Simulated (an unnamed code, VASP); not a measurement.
**Cu3N: VASP beside the unnamed code**

Aim: how closely do two programs agree when they are given the same cell, functional and k mesh? The cell is taken from a series of runs on this material, whose earlier steps may have relaxed, scaled, displaced or heated it; both programs get it as it stands.

Calculated with the unnamed code; plane waves, with VASP 6.6.1 beside it; PBEsol.

## (1) Set-up

Symmetry: Pm-3m, No. 221, cubic system. The conventional cell has a = 3.807 Å, b = 3.807 Å, c = 3.807 Å, α = 90.00°, β = 90.00°, γ = 90.00°. Cu has 2 N at 1.90 Å nearest. N has 6 Cu at 1.90 Å nearest. Farther neighbours and most contacts between anions are not listed.

## (2) the unnamed code: dielectric response, PBEsol

The unnamed code runs on its PAW soft_1 files.

The response to a field tests empty states and converges slowly with the mesh.

input.yaml

```yaml
crystal:
  lattice:
    - [3.807, 0.0, 0.0]
    - [0.0, 3.807, 0.0]
    - [0.0, 0.0, 3.807]
  atoms:
    - { symbol: Cu, position: [0.0, 0.0, 0.5] }
    - { symbol: Cu, position: [0.0, 0.5, 0.0] }
    - { symbol: Cu, position: [0.5, 0.0, 0.0] }
    - { symbol: "N", position: [0.0, 0.0, 0.0] }
kpoints:
  mp_grid: { grid: [5, 5, 5] }
scf:
  occupations: { method: fixed }
hamiltonian:
  xc: pbesol
  pseudopotentials: { kind: paw, paw: { folder: soft_1 }, xc_functional: pbe }
dielectric:
  field_mesh: kpoints
```

The run is started by

```console
$ dft run input.yaml --threads 4 --pin off --max-ram 8192MiB --backend cpu --events-out ev --progress --plain --runs-dir out
```

Numbers of over 12 decimals in the logs are rounded to 6 here.

The log of the run:

```text
Engine: dft, x86_64-unknown-linux-gnu
Pseudopotentials: kind: paw
Pseudopotential: Cu, paw, valence charge 19, recommended cutoff 420 eV (normal), soft_1/Cu.paw
Pseudopotential: N, paw, valence charge 5, recommended cutoff 420 eV (normal), soft_1/N.paw
Functional definition: PBEsol
  exchange = pbesol_x
  correlation = pbesol_c
Crystal: 4 atoms, lattice volume = 55.176 Å³
Basis set: ecut = 420 eV, 1045 PW (Γ), exchange–correlation on 54×54×54 points (8 copies of the dense FFT grid, shifted against one another)
Bands: 38, of which v1, the nominal top of the filled ones, is band 31 counted from 1 (30 counted from 0)
Symmetry: 48 space group operations
k-points: 18 of 125 (irreducible under 8 space group operations, time reversal used)
Non-local potential: Cu, projectors of the file, l = 0: 3, l = 1: 2, l = 2: 3, l = 3: 1
Non-local potential: N, projectors of the file, l = 0: 2, l = 1: 2, l = 2: 1
PAW form: soft (Blöchl's): semilocal exchange-correlation on the pseudo side does not see the compensation charge
PAW frozen core: Cu, regenerated for the run's functional, and the local potential with it (the file was generated under x = pbe(κ = 0.804, μ = 0.219515), c = pbe(β = 0.066725))
PAW frozen core: N, regenerated for the run's functional, and the local potential with it (the file was generated under x = pbe(κ = 0.804, μ = 0.219515), c = pbe(β = 0.066725))
PAW one-centre angular grid: Cu, 590 points (default); XC on 64 Gauss nodes
PAW one-centre angular grid: N, 110 points (default); XC on 64 Gauss nodes
Initial density: superposition of atomic densities (chi_scale 0.1, normalization cell, long waves kept (reshape's long-wave potential 0.01 eV rms))
Initial wavefunctions: pseudopotential atomic-orbital guess
Functional: x = pbesol(κ = 0.804, μ = 0.123457), c = pbesol(β = 0.046)
SCF iter   1: F=—  HF=-20145.383365 eV  |F-HF|=—  |Δ(HF+E_count)|=         —  Δρ=1.82e-1  dr2=1.10e1  ethr=3.10e-3  ⟨swp⟩=4.0  Hψ=1937  notcnv=0  defer=62
preconditioner: auto → Resta (q_TF=auto, 2.782 Å⁻¹)  ε∞=12.8  [insulator: Δε(μ)=0.922 eV  Ē_g=8.988 eV  n_scr=18 (ndim 8)  ℏωp=30.8 eV  f_vac=0.128  ε∞_Penn≈12.8]
SCF iter   2: F=—  HF=-20144.924640 eV  |F-HF|=—  |Δ(HF+E_count)|=   4.59e-1  Δρ=9.50e-2  dr2=2.22e0  ethr=3.10e-3  ⟨swp⟩=3.3  Hψ=1504  notcnv=0  defer=44
SCF iter   3: F=—  HF=-20143.794429 eV  |F-HF|=—  |Δ(HF+E_count)|=    1.13e0  Δρ=3.82e-2  dr2=5.28e-1  ethr=3.10e-3  ⟨swp⟩=2.0  Hψ=1374  notcnv=0  defer=71
SCF iter   4: F=—  HF=-20143.679371 eV  |F-HF|=—  |Δ(HF+E_count)|=   1.15e-1  Δρ=9.21e-3  dr2=3.29e-2  ethr=8.51e-4  ⟨swp⟩=2.0  Hψ=866  notcnv=0  defer=88
SCF iter   5: F=—  HF=-20143.680420 eV  |F-HF|=—  |Δ(HF+E_count)|=   1.05e-3  Δρ=4.29e-3  dr2=3.33e-3  ethr=5.30e-5  ⟨swp⟩=2.0  Hψ=1014  notcnv=0  defer=86
SCF iter   6: F=—  HF=-20143.682498 eV  |F-HF|=—  |Δ(HF+E_count)|=   2.08e-3  Δρ=8.30e-4  dr2=2.40e-4  ethr=5.37e-6  ⟨swp⟩=2.0  Hψ=1041  notcnv=0  defer=88
SCF iter   7: F=—  HF=-20143.682427 eV  |F-HF|=—  |Δ(HF+E_count)|=   7.12e-5  Δρ=1.45e-4  dr2=1.51e-5  ethr=3.88e-7  ⟨swp⟩=2.2  Hψ=949  notcnv=0  defer=32
SCF iter   8: F=—  HF=-20143.682415 eV  |F-HF|=—  |Δ(HF+E_count)|=   1.17e-5  Δρ=3.61e-5  dr2=1.40e-6  ethr=2.43e-8  ⟨swp⟩=2.4  Hψ=1007  notcnv=0  defer=32
SCF iter   9: F=—  HF=-20143.682413 eV  |F-HF|=—  |Δ(HF+E_count)|=   2.41e-6  Δρ=1.78e-5  dr2=2.43e-7  ethr=2.25e-9  ⟨swp⟩=1.2  Hψ=656  notcnv=0  defer=32
SCF iter  10: F=—  HF=-20143.682413 eV  |F-HF|=—  |Δ(HF+E_count)|=   1.92e-8  Δρ=3.40e-6  dr2=8.20e-9  ethr=3.92e-10  ⟨swp⟩=2.2  Hψ=775  notcnv=0  defer=32
SCF iter  11: F=—  HF=-20143.682413 eV  |F-HF|=—  |Δ(HF+E_count)|=   8.39e-9  Δρ=9.06e-7  dr2=3.64e-10  ethr=1.32e-11  ⟨swp⟩=2.0  Hψ=931  notcnv=0  defer=32
SCF iter  12: F=—  HF=-20143.682413 eV  |F-HF|=—  |Δ(HF+E_count)|=  5.42e-10  Δρ=3.55e-7  dr2=6.09e-11  ethr=1.00e-12  ⟨swp⟩=8.1  Hψ=2277  notcnv=0
SCF iter  13: F=-20143.682413 eV  HF=-20143.682413 eV  |F-HF|=1.46e-11  |Δ(HF+E_count)|=  2.18e-11  Δρ=9.22e-8  dr2=4.43e-12  ethr=1.00e-12  ⟨swp⟩=2.0  Hψ=1314  notcnv=0
SCF 1 converged in 13 iterations: F = -20143.682413 eV  dr2 = 4.43e-12
  greatest PAW one-centre occupation: 1.000 electrons in one spin orbital (limit 2), on the Cu atom at site 1 (counted from 0), in its partial waves of l = 0
NSCF: frozen V_eff on 5 k-points
DFPT response loops at Γ: preconditioner auto → Resta (q_TF=auto, 2.782 Å⁻¹)  ε∞=6.6 (no band partly filled); β = 1.00, the filter's whole step (`scf.mixing.beta` (0.50) is not read by the response loops at its default; to damp them type it under 1.00, their step now; it binds the ground state too); Broyden in place of MSR1
WARN: field response: the 5×5×5 k-mesh looks too coarse for the field response at k = (0.4000, 0.4000, 0.4000), direct gap 2.040 eV: take ε∞, Z* and everything formed from them as unconverged in the mesh. The response there varies over an interband length of 2.42 Å as this mesh's differences read it, which a coarse mesh reads short; the mesh's real-space period, 19.0 Å, is under 14 times that, 33.9 Å: field_mesh: auto, beside no phonons.dynamical_quadrupoles, solves it inside a basis that this mesh spans and, under method: fd, where it gets none, on a denser mesh; else type a denser kpoints.mp_grid, and compare
SCF converged after 13 iterations
Free energy (F): -20143.682413 eV
Harris-Foulkes:  -20143.682413 eV  (|F-HF|=1.46e-11)
Internal energy: -20143.682413 eV  (E = F + TS)
E sigma→0 (E₀):  -20143.682413 eV
Fermi energy:    10.454941 eV
--- Per-component energies (eV) ---
  E_band       = -1408.564928
  E_kinetic    = 909.290858
  E_local      = -16773.059828  (includes V_loc(G=0)·N_el)
  E_nonlocal   = 2719.245412
  E_hartree    = 7159.674771
  E_xc         = -260.911116
  E_vxc        = -336.738180  (∫ρ·V_xc dr)
  E_paw        = -5463.511581  (= ΣΔE_a)
  E_vpaw       = -2246.656792  (= ΣTr[D̂ρ^β])
  E_aug_tail   = 0.004022  (compensation charges beyond the density's cutoff)
  E_ewald      = -8435.061658
  E_core_change = 0.646707  (= ΣΔE_core)
  E_smearing   = -0.000000  (= −TS)
  E_closure    = 0.000000  (closes the sum)
  Σ components = -20143.682413   (vs F -20143.682413, Δ=0.00e0)
--- Band table (eV; the first three rows and the last of 18) ---
  k-point 0: bands = [... 27 lower, 9.0067, 9.0067, 9.0067, 9.0625, 11.8225, 16.0697, 16.0697, 17.3782, ... 3 higher]
  k-point 1: bands = [... 27 lower, 8.9634, 9.0068, 9.1160, 9.1160, 12.1994, 14.8129, 16.3152, 17.5592, ... 3 higher]
  k-point 2: bands = [... 27 lower, 8.7238, 9.0071, 9.3572, 9.3572, 12.3979, 14.1560, 17.1119, 17.9114, ... 3 higher]
  k-point 17: bands = [... 27 lower, 8.9774, 9.5686, 10.4549, 10.4549, 12.4951, 12.4951, 12.6132, 17.4691, ... 3 higher]
--- Dielectric response (ions clamped): 1 representative field direction + reference, on 18 of 125 k-points (Σ response iterations 9) ---
  k mesh reduced under 8 symmetry operations, with k and −k counted as one. Each operation leaves every solved perturbation unchanged. A smaller set is not considered because the run solves the response to a homogeneous field
  ε∞ (high-frequency dielectric tensor):
       12.228950    -0.000000     0.000000
        0.000000    12.228950     0.000000
        0.000000     0.000000    12.228950
  Born effective charges Z* (e; rows j = field, columns β = displacement):
    site 0:
        -0.01483    0.00000   -0.00000
        -0.00000   -0.01483    0.00000
         0.00000    0.00000    1.40495
    site 1:
        -0.01483    0.00000   -0.00000
         0.00000    1.40495    0.00000
         0.00000    0.00000   -0.01483
    site 2:
         1.40495   -0.00000    0.00000
        -0.00000   -0.01483    0.00000
         0.00000    0.00000   -0.01483
    site 3:
        -1.37530    0.00000    0.00000
         0.00000   -1.37530    0.00000
         0.00000    0.00000   -1.37530
  Z* charge neutrality: 9.898e-6 e pre-enforcement
  k-mesh period / interband length: 19.0 Å / 2.42 Å = 7.85 at k = (0.4000, 0.4000, 0.4000), direct gap 2.040 eV — UNDER 14: by this measure the k-mesh is too coarse for the response
```

Elapsed: 4.2 s, on 4 threads of AMD EPYC 7B13 (Zen 3), shared host; peak memory 0.49 GiB.

(Part 1 of 2 ends here.)

[Lines on the potential files, build, host, timing and source positions are cut from VASP's logs without a mark.]

[Logs are printed without paths, hosts, clocks, repeated set-up lines and the standing remarks that a program may print on its own settings, such as how far it seeks lower states.]

[Hosts, paths, dates, database ids (printed as entryN), source tags and the programs' standing remarks are cut or masked in the printed files.]

[VASP runs that did not converge can be left out without a line of their own.]
